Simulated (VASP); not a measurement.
# BaFe2S3 with r2SCAN + rVV10: from relaxation to properties, part 6 of 7

How well does r2SCAN + rVV10 reproduce what experiment finds for BaFe2S3? The cell is relaxed first, and properties follow on it. The start is a cell from a database of measured crystal structures.

VASP 6.6.1; r2SCAN with rVV10, spin-polarised from a ferromagnetic start; plane waves and PAW (Ba_sv, Fe, S).

Still holding for the runs below: The magnetic state follows from one typed start and may not be the lowest. Experiment finds antiferromagnetic order in this phase (below 119 K, arxiv:1507.05864), so this ferromagnetic run describes another state. The k-mesh is coarse for a metal.

So far. Step 5 (Band structure (r2SCAN + rVV10)): There is no gap at this level. Step 5 (Band structure (r2SCAN + rVV10)): Spin up: of the bands kept, 1 crosses the Fermi level on this path. Spin down: of the bands kept, 1 crosses the Fermi level on this path. The relaxed cell has a, b, c = 8.782, 11.314, 5.312 Å (conventional setting).

### Step 6. Density of states (r2SCAN + rVV10)

A density of states needs more k-points than a total energy; ISMEAR = -5 takes tetrahedra, and LORBIT projects the states on the PAW spheres. The mesh is finer than in the run before.

The input, INCAR:

```
SYSTEM = BaFe2S3
PREC = Accurate
ENCUT = 400
EDIFF = 1E-06
NELM = 100
ISMEAR = -5
SIGMA = 0.05
LREAL = .FALSE.
ALGO = Normal
METAGGA = R2SCAN
LUSE_VDW = .TRUE.
IVDW_NL = 2
BPARAM = 11.95
CPARAM = 0.0093
LASPH = .TRUE.
NBANDS = 87
ISPIN = 2
MAGMOM = 0.026 0.026 3.253 3.253 3.253 3.253 0.178 0.178 0.178 0.178 0.156 0.156
LMAXMIX = 4
LORBIT = 11
LWAVE = .FALSE.
LCHARG = .FALSE.
KPAR = 8
NEDOS = 2001
```

The input, POSCAR:

```
BaFe2S3
1.0
    4.3911239071     -5.6567601445      0.0000000000
    4.3911239071      5.6567601445      0.0000000000
    0.0000000000      0.0000000000      5.3118836455
Ba Fe S
2 4 6
Direct
    0.3151726136      0.6848273864      0.2500000000
    0.6848273864      0.3151726136      0.7500000000
    0.8581544989      0.8581544989      0.0000000000
    0.1418455011      0.1418455011      0.5000000000
    0.1418455011      0.1418455011      0.0000000000
    0.8581544989      0.8581544989      0.5000000000
    0.8270045906      0.5925842256      0.2500000000
    0.1729954094      0.4074157744      0.7500000000
    0.5925842256      0.8270045906      0.7500000000
    0.4074157744      0.1729954094      0.2500000000
    0.8687308052      0.1312691948      0.2500000000
    0.1312691948      0.8687308052      0.7500000000
```

The input, KPOINTS:

```
Automatic mesh
0
Gamma
4 4 6
0 0 0
```

PAW data sets: Ba_sv, Fe and S (PBE family, release 64).

Command:

```sh
$ mpirun -np 8 vasp_std
```

The log of the run:

```text
[banner, memory and clock lines left out]
running    8 mpi-ranks, on    1 nodes
 distrk:  each k-point on    1 cores,    8 groups
 distr:  one band on    1 cores,    1 groups

 POSCAR found type information on POSCAR BaFeS
 POSCAR found :  3 types and      12 ions
|                                                                             |
|           W    W    AA    RRRRR   N    N  II  N    N   GGGG   !!!           |
|           W    W   A  A   R    R  NN   N  II  NN   N  G    G  !!!           |
|           W    W  A    A  R    R  N N  N  II  N N  N  G       !!!           |
|           W WW W  AAAAAA  RRRRR   N  N N  II  N  N N  G  GGG   !            |
|           WW  WW  A    A  R   R   N   NN  II  N   NN  G    G                |
|           W    W  A    A  R    R  N    N  II  N    N   GGGG   !!!           |
|                                                                             |
|     For optimal performance we recommend to set                             |
|       NCORE = 2 up to number-of-cores-per-socket                            |
|     NCORE specifies how many cores store one orbital (NPAR=cpu/NCORE).      |
|     This setting can greatly improve the performance of VASP for DFT.       |
|     The default, NCORE=1 might be grossly inefficient on modern             |
|     multi-core architectures or massively parallel machines. Do your        |
|     Unfortunately you need to use the default for GW and RPA                |
|     calculations (for HF NCORE is supported but not extensively tested      |
|     yet).                                                                   |
|                                                                             |

 [... a notice as in an earlier step ...]

 [... a notice as in an earlier step ...]

 LDA part: xc-table for (None), standard interpolation
 POSCAR, INCAR and KPOINTS ok, starting setup
 FFT: planning ... GRIDC
 FFT: planning ... GRID_SOFT
 FFT: planning ... GRID
 WAVECAR not read
 entering main loop
       N       E                     dE             d eps       ncg     rms          rms(c)
Total rVV10 correction in eV:      1.9621156    99.4996742
Total rVV10 correction in eV:      1.9621156    99.4996742
Total rVV10 correction in eV:      1.9621156    99.4996742
Total rVV10 correction in eV:      1.9621156    99.4996742
Total rVV10 correction in eV:      1.9621156    99.4996742
Total rVV10 correction in eV:      1.9621156    99.4996742
Total rVV10 correction in eV:      1.9621156    99.4996742
Total rVV10 correction in eV:      1.9621156    99.4996742
DAV:   1     0.584700666049E+03    0.58470E+03   -0.28916E+04  9744   0.807E+02
DAV:   2    -0.103967540405E+03   -0.68867E+03   -0.62137E+03 10127   0.233E+02
DAV:   3    -0.189935326605E+03   -0.85968E+02   -0.81179E+02 12452   0.951E+01
DAV:   4    -0.194483370287E+03   -0.45480E+01   -0.44768E+01 14312   0.222E+01
DAV:   5    -0.194710198854E+03   -0.22683E+00   -0.22668E+00 14593   0.400E+00    0.332E+01
Total rVV10 correction in eV:      1.9411147    99.4996721
Total rVV10 correction in eV:      1.9411147    99.4996721
Total rVV10 correction in eV:      1.9411147    99.4996721
Total rVV10 correction in eV:      1.9411147    99.4996721
Total rVV10 correction in eV:      1.9411147    99.4996721
Total rVV10 correction in eV:      1.9411147    99.4996721
Total rVV10 correction in eV:      1.9411147    99.4996721
Total rVV10 correction in eV:      1.9411147    99.4996721
DAV:   6    -0.191625302186E+03    0.30849E+01   -0.94194E+01 13328   0.881E+01    0.723E+01
Total rVV10 correction in eV:      1.9697577    99.4996720
Total rVV10 correction in eV:      1.9697577    99.4996720
Total rVV10 correction in eV:      1.9697577    99.4996720
Total rVV10 correction in eV:      1.9697577    99.4996720
Total rVV10 correction in eV:      1.9697577    99.4996720
Total rVV10 correction in eV:      1.9697577    99.4996720
Total rVV10 correction in eV:      1.9697577    99.4996720
Total rVV10 correction in eV:      1.9697577    99.4996720
DAV:   7    -0.168224655245E+03    0.23401E+02   -0.49978E+01 12466   0.732E+01    0.192E+01
Total rVV10 correction in eV:      2.0095205    99.4996719
Total rVV10 correction in eV:      2.0095205    99.4996719
Total rVV10 correction in eV:      2.0095205    99.4996719
Total rVV10 correction in eV:      2.0095205    99.4996719
Total rVV10 correction in eV:      2.0095205    99.4996719
Total rVV10 correction in eV:      2.0095205    99.4996719
Total rVV10 correction in eV:      2.0095205    99.4996719
Total rVV10 correction in eV:      2.0095205    99.4996719
DAV:   8    -0.170076895858E+03   -0.18522E+01   -0.60719E+00 13545   0.102E+01    0.102E+01
Total rVV10 correction in eV:      2.0568379    99.4996719
Total rVV10 correction in eV:      2.0568379    99.4996719
Total rVV10 correction in eV:      2.0568379    99.4996719
Total rVV10 correction in eV:      2.0568379    99.4996719
Total rVV10 correction in eV:      2.0568379    99.4996719
Total rVV10 correction in eV:      2.0568379    99.4996719
Total rVV10 correction in eV:      2.0568379    99.4996719
Total rVV10 correction in eV:      2.0568379    99.4996719
DAV:   9    -0.169987089747E+03    0.89806E-01   -0.12034E+00 13736   0.629E+00    0.467E+00
Total rVV10 correction in eV:      2.0692751    99.4996720
Total rVV10 correction in eV:      2.0692751    99.4996720
Total rVV10 correction in eV:      2.0692751    99.4996720
Total rVV10 correction in eV:      2.0692751    99.4996720
Total rVV10 correction in eV:      2.0692751    99.4996720
Total rVV10 correction in eV:      2.0692751    99.4996720
Total rVV10 correction in eV:      2.0692751    99.4996720
Total rVV10 correction in eV:      2.0692751    99.4996720
DAV:  10    -0.170171918163E+03   -0.18483E+00   -0.42804E-01 14624   0.426E+00    0.440E+00
Total rVV10 correction in eV:      2.0665024    99.4996720
Total rVV10 correction in eV:      2.0665024    99.4996720
Total rVV10 correction in eV:      2.0665024    99.4996720
Total rVV10 correction in eV:      2.0665024    99.4996720
Total rVV10 correction in eV:      2.0665024    99.4996720
Total rVV10 correction in eV:      2.0665024    99.4996720
Total rVV10 correction in eV:      2.0665024    99.4996720
Total rVV10 correction in eV:      2.0665024    99.4996720
DAV:  11    -0.170161169708E+03    0.10748E-01   -0.73717E-02 13323   0.168E+00    0.273E+00
Total rVV10 correction in eV:      2.0649107    99.4996719
Total rVV10 correction in eV:      2.0649107    99.4996719
Total rVV10 correction in eV:      2.0649107    99.4996719
Total rVV10 correction in eV:      2.0649107    99.4996719
Total rVV10 correction in eV:      2.0649107    99.4996719
Total rVV10 correction in eV:      2.0649107    99.4996719
Total rVV10 correction in eV:      2.0649107    99.4996719
Total rVV10 correction in eV:      2.0649107    99.4996719
DAV:  12    -0.170166905550E+03   -0.57358E-02   -0.51531E-02 13818   0.150E+00    0.136E+00
Total rVV10 correction in eV:      2.0638028    99.4996719
Total rVV10 correction in eV:      2.0638028    99.4996719
Total rVV10 correction in eV:      2.0638028    99.4996719
Total rVV10 correction in eV:      2.0638028    99.4996719
Total rVV10 correction in eV:      2.0638028    99.4996719
Total rVV10 correction in eV:      2.0638028    99.4996719
Total rVV10 correction in eV:      2.0638028    99.4996719
Total rVV10 correction in eV:      2.0638028    99.4996719
DAV:  13    -0.170161331613E+03    0.55739E-02   -0.21428E-02 14857   0.108E+00    0.524E-01
Total rVV10 correction in eV:      2.0637361    99.4996719
Total rVV10 correction in eV:      2.0637361    99.4996719
Total rVV10 correction in eV:      2.0637361    99.4996719
Total rVV10 correction in eV:      2.0637361    99.4996719
Total rVV10 correction in eV:      2.0637361    99.4996719
Total rVV10 correction in eV:      2.0637361    99.4996719
Total rVV10 correction in eV:      2.0637361    99.4996719
Total rVV10 correction in eV:      2.0637361    99.4996719
DAV:  14    -0.170161873692E+03   -0.54208E-03   -0.51319E-03 14488   0.368E-01    0.332E-01
Total rVV10 correction in eV:      2.0641480    99.4996719
Total rVV10 correction in eV:      2.0641480    99.4996719
Total rVV10 correction in eV:      2.0641480    99.4996719
Total rVV10 correction in eV:      2.0641480    99.4996719
Total rVV10 correction in eV:      2.0641480    99.4996719
Total rVV10 correction in eV:      2.0641480    99.4996719
Total rVV10 correction in eV:      2.0641480    99.4996719
Total rVV10 correction in eV:      2.0641480    99.4996719
DAV:  15    -0.170161771896E+03    0.10180E-03   -0.59526E-04 14514   0.253E-01    0.153E-01
Total rVV10 correction in eV:      2.0653739    99.4996719
Total rVV10 correction in eV:      2.0653739    99.4996719
Total rVV10 correction in eV:      2.0653739    99.4996719
Total rVV10 correction in eV:      2.0653739    99.4996719
Total rVV10 correction in eV:      2.0653739    99.4996719
Total rVV10 correction in eV:      2.0653739    99.4996719
Total rVV10 correction in eV:      2.0653739    99.4996719
Total rVV10 correction in eV:      2.0653739    99.4996719
DAV:  16    -0.170161869074E+03   -0.97178E-04   -0.51832E-04 14344   0.181E-01    0.589E-02
Total rVV10 correction in eV:      2.0655521    99.4996719
Total rVV10 correction in eV:      2.0655521    99.4996719
Total rVV10 correction in eV:      2.0655521    99.4996719
Total rVV10 correction in eV:      2.0655521    99.4996719
Total rVV10 correction in eV:      2.0655521    99.4996719
Total rVV10 correction in eV:      2.0655521    99.4996719
Total rVV10 correction in eV:      2.0655521    99.4996719
Total rVV10 correction in eV:      2.0655521    99.4996719
DAV:  17    -0.170161897387E+03   -0.28313E-04   -0.21717E-04 13198   0.693E-02    0.432E-02
Total rVV10 correction in eV:      2.0658069    99.4996719
Total rVV10 correction in eV:      2.0658069    99.4996719
Total rVV10 correction in eV:      2.0658069    99.4996719
Total rVV10 correction in eV:      2.0658069    99.4996719
Total rVV10 correction in eV:      2.0658069    99.4996719
Total rVV10 correction in eV:      2.0658069    99.4996719
Total rVV10 correction in eV:      2.0658069    99.4996719
Total rVV10 correction in eV:      2.0658069    99.4996719
DAV:  18    -0.170161910027E+03   -0.12640E-04   -0.21927E-05 13832   0.199E-02    0.333E-02
Total rVV10 correction in eV:      2.0658539    99.4996719
Total rVV10 correction in eV:      2.0658539    99.4996719
Total rVV10 correction in eV:      2.0658539    99.4996719
Total rVV10 correction in eV:      2.0658539    99.4996719
Total rVV10 correction in eV:      2.0658539    99.4996719
Total rVV10 correction in eV:      2.0658539    99.4996719
Total rVV10 correction in eV:      2.0658539    99.4996719
Total rVV10 correction in eV:      2.0658539    99.4996719
DAV:  19    -0.170161908640E+03    0.13875E-05   -0.65044E-06 12180   0.176E-02    0.176E-02
Total rVV10 correction in eV:      2.0658749    99.4996719
Total rVV10 correction in eV:      2.0658749    99.4996719
Total rVV10 correction in eV:      2.0658749    99.4996719
Total rVV10 correction in eV:      2.0658749    99.4996719
Total rVV10 correction in eV:      2.0658749    99.4996719
Total rVV10 correction in eV:      2.0658749    99.4996719
Total rVV10 correction in eV:      2.0658749    99.4996719
Total rVV10 correction in eV:      2.0658749    99.4996719
DAV:  20    -0.170161909209E+03   -0.56919E-06   -0.24659E-06  8280   0.601E-03
Total rVV10 correction in eV:      2.0659285    99.4996719
Total rVV10 correction in eV:      2.0659285    99.4996719
Total rVV10 correction in eV:      2.0659285    99.4996719
Total rVV10 correction in eV:      2.0659285    99.4996719
Total rVV10 correction in eV:      2.0659285    99.4996719
Total rVV10 correction in eV:      2.0659285    99.4996719
Total rVV10 correction in eV:      2.0659285    99.4996719
Total rVV10 correction in eV:      2.0659285    99.4996719
Total rVV10 correction in eV:      2.0658844    99.4996719
Total rVV10 correction in eV:      2.0658844    99.4996719
Total rVV10 correction in eV:      2.0658844    99.4996719
Total rVV10 correction in eV:      2.0658844    99.4996719
Total rVV10 correction in eV:      2.0658844    99.4996719
Total rVV10 correction in eV:      2.0658844    99.4996719
Total rVV10 correction in eV:      2.0658844    99.4996719
Total rVV10 correction in eV:      2.0658844    99.4996719
   1 F= -.17016191E+03 E0= -.17016191E+03  d E =0.000000E+00  mag=    15.0748
|                                                                             |
|           W    W    AA    RRRRR   N    N  II  N    N   GGGG   !!!           |
|           W    W   A  A   R    R  NN   N  II  NN   N  G    G  !!!           |
|           W    W  A    A  R    R  N N  N  II  N N  N  G       !!!           |
|           W WW W  AAAAAA  RRRRR   N  N N  II  N  N N  G  GGG   !            |
|           WW  WW  A    A  R   R   N   NN  II  N   NN  G    G                |
|           W    W  A    A  R    R  N    N  II  N    N   GGGG   !!!           |
|                                                                             |
|     Tetrahedron method does not include variations of the Fermi             |
|     occupations, so forces and stress will be inaccurate. We suggest        |
|     using a different smearing scheme ISMEAR = 1 or 2 for metals in         |
|     relaxations.                                                            |
|                                                                             |
```

It took 5.6 min on 8 MPI ranks of Intel Xeon 6975P-C (Granite Rapids), shared host; peak memory 8.5 GiB; 45 min of CPU time.

OUTCAR, selected parts (step 6):

```text
   k-points           NKPTS =     28   k-points in BZ     NKDIM =     28   number of bands    NBANDS=     87

   NELECT =      88.0000    total number of electrons

 E-fermi :   3.7441

 spin component 1
 k-point     1 :       0.0000    0.0000    0.0000
  band No.  band energies     occupation
    ...
     47       2.5253      1.00000
     48       2.8006      1.00000
     49       3.0911      1.00000
     50       3.5837      1.00000
     51       3.7064      1.00000
     52       4.2471      0.00000
     53       6.4870      0.00000
     54       6.8766      0.00000
     55       6.9384      0.00000
     56       7.2731      0.00000
    ...

 k-point     2 :       0.2500   -0.0000    0.0000
  band No.  band energies     occupation
    ...
     47       2.4453      1.00000
     48       2.7135      1.00000
     49       3.1318      1.00000
     50       3.3671      1.00000
     51       3.4783      1.00000
     52       4.0825     -0.02139
     53       6.7720      0.00000
     54       7.2728      0.00000
     55       7.3254      0.00000
     56       7.3771      0.00000
    ...

  Total        0.0123794      0.1268971      0.0921906      0.0000000      0.0000000      0.0000000
  in kB        0.0751605      0.7704428      0.5597258      0.0000000      0.0000000      0.0000000
  external PRESSURE =       0.4684431 kB  Pullay stress =       0.0000000 kB

 POSITION                                       TOTAL-FORCE (eV/Angst)
 -----------------------------------------------------------------------------------
      4.39112      2.09105      1.32797        -0.000000     -0.007670     -0.000000
      4.39112     -2.09105      3.98391        -0.000000      0.007670      0.000000
      7.53653      0.00000      0.00000        -0.022638      0.000000     -0.000000
      1.24572      0.00000      2.65594         0.022638      0.000000     -0.000000
      1.24572      0.00000      0.00000         0.022638      0.000000     -0.000000
      7.53653      0.00000      2.65594        -0.022638      0.000000     -0.000000
      6.23359     -1.32606      1.32797         0.004841      0.012969     -0.000000
      2.54866      1.32606      3.98391        -0.004841     -0.012969      0.000000
      6.23359      1.32606      3.98391         0.004841     -0.012969      0.000000
      2.54866     -1.32606      1.32797        -0.004841      0.012969     -0.000000
      4.39112     -4.17164      1.32797        -0.000000     -0.007297     -0.000000
      4.39112      4.17164      3.98391        -0.000000      0.007297     -0.000000
 -----------------------------------------------------------------------------------
    total drift:                                0.000000     -0.000000     -0.000000

  FREE ENERGIE OF THE ION-ELECTRON SYSTEM (eV)
  ---------------------------------------------------
  free  energy   TOTEN  =      -170.1619092088 eV

  energy  without entropy=     -170.1619092088  energy(sigma->0) =     -170.16190921

 magnetization (x)
# of ion       s       p       d       tot
------------------------------------------
    1        0.003   0.003   0.020   0.026
    2        0.003   0.003   0.020   0.026
    3        0.021   0.033   3.201   3.255
    4        0.021   0.033   3.201   3.255
    5        0.021   0.033   3.201   3.255
    6        0.021   0.033   3.201   3.255
    7        0.012   0.168   0.000   0.180
    8        0.012   0.168   0.000   0.180
    9        0.012   0.168   0.000   0.180
   10        0.012   0.168   0.000   0.180
   11        0.015   0.145   0.000   0.160
   12        0.015   0.145   0.000   0.160
--------------------------------------------------
tot          0.165   1.100  12.844  14.109

[... 7 parts as in an earlier step ...]

[... 14 further parts left out ...]
```

With tetrahedra the forces and stress of a metal are not exact derivatives of the energy.

This step gave:

* SCF cycles: 20
* irreducible k-points: 28
* free energy (TOTEN): -170.1619 eV
* Fermi energy: 3.744 eV
* pressure: 0.04684 GPa
* moment of the cell, from the last line of the log: 15.07 μB
* DOS at the Fermi level: 5.950 states/eV/cell

The density of states has structure finer than the step of the table below, so its rows give means over 0.5 eV, whole bins alone (the curve runs from -12.0 to 3.96 eV). Peaks (eV: height): total down -2.92: 15.9, 1.57: 13.0, 1.92: 12.3, 2.12: 17.0; total up -5.85: 12.3, -4.49: 12.0, -4.28: 19.4, -2.99: 17.7; Fe d up -4.49: 6.55, -4.28: 11.7, -4.01: 7.79, -2.99: 10.2; Fe d down 0.96: 8.93, 1.57: 9.97, 1.92: 8.84, 2.12: 12.6; S p up -5.85: 2.92, -4.28: 3.16, -2.99: 2.62, -0.26: 3.58.

States under -12.0 eV and over 4.0 eV are left out. The density of states by energy, zero at the Fermi level; means over each step; 7 of 14 lines; values in states/eV/cell:

```csv
energy (eV),total down,total up,Fe d up,Fe d down,S p up,S p down,Fe p up
-7.0,0,0,0,0,0,0,0
-6.5,0,0.133,0.0328,0,0.0301,0,0.00140
-6.0,0.0218,5.47,1.57,0.00144,1.27,0.00622,0.105
-5.5,2.76,5.18,2.24,0.176,1.13,0.816,0.130
-5.0,3.50,3.59,1.81,0.289,0.672,1.08,0.0697
-4.5,3.02,11.6,6.40,0.368,2.06,1.08,0.255
-4.0,2.96,10.9,6.64,0.379,1.65,1.09,0.261
-3.5,5.37,5.02,3.56,0.737,0.427,1.92,0.159
-3.0,10.1,9.00,5.68,1.65,1.15,3.84,0.244
-2.5,4.39,2.13,0.798,0.731,0.517,1.70,0.0952
-2.0,3.16,3.68,1.20,0.547,1.05,1.21,0.110
-1.5,1.94,5.86,2.58,1.09,1.46,0.303,0.128
-1.0,1.08,5.76,2.23,0.859,1.67,0.0276,0.161
-0.5,4.64,5.12,1.69,3.28,1.78,0.280,0.176
0.0,2.95,2.36,0.792,2.13,0.881,0.201,0.0696
0.5,2.04,0.194,0.0656,1.71,0.0769,0.0386,0.00494
1.0,5.41,0,0,3.90,0,0.318,0
1.5,6.14,0,0,4.68,0,0.308,0
2.0,10.7,0,0,7.89,0,0.819,0
2.5,5.57,3.2e-4,1.9e-5,3.68,1.5e-5,0.675,1.0e-5
3.0,0.286,0.543,0.0332,0.180,0.0251,0.0503,0.0156
3.5,0.407,3.54,0.158,0.0406,0.153,0.0222,0.0661
```

The finer mesh and the other smearing move the Fermi level by +0.00 eV from the 3×3×4 run, a small shift, which tests the Fermi level alone. Of the states within 0.3 eV of the Fermi level, the largest shares in the PAW spheres are Fe d 53 % and S p 22 %. The rest lies in smaller channels or between the spheres.

(Continued in part 7 of 7.)

[Lines on the potential files, build, host, timing and source positions are cut from VASP's logs without a mark.]

[Logs are printed without paths, hosts, clocks, repeated set-up lines and the standing remarks that a program may print on its own settings, such as how far it seeks lower states.]

[Hosts, paths, dates, database ids (printed as entryN), source tags and the programs' standing remarks are cut or masked in the printed files.]

[A measured line is paired with the nearest computed mode of its activity, which favours agreement.]

[In band tables of VASP the shares of atoms and orbitals are scaled to a sum of 1 inside the atoms' spheres.]
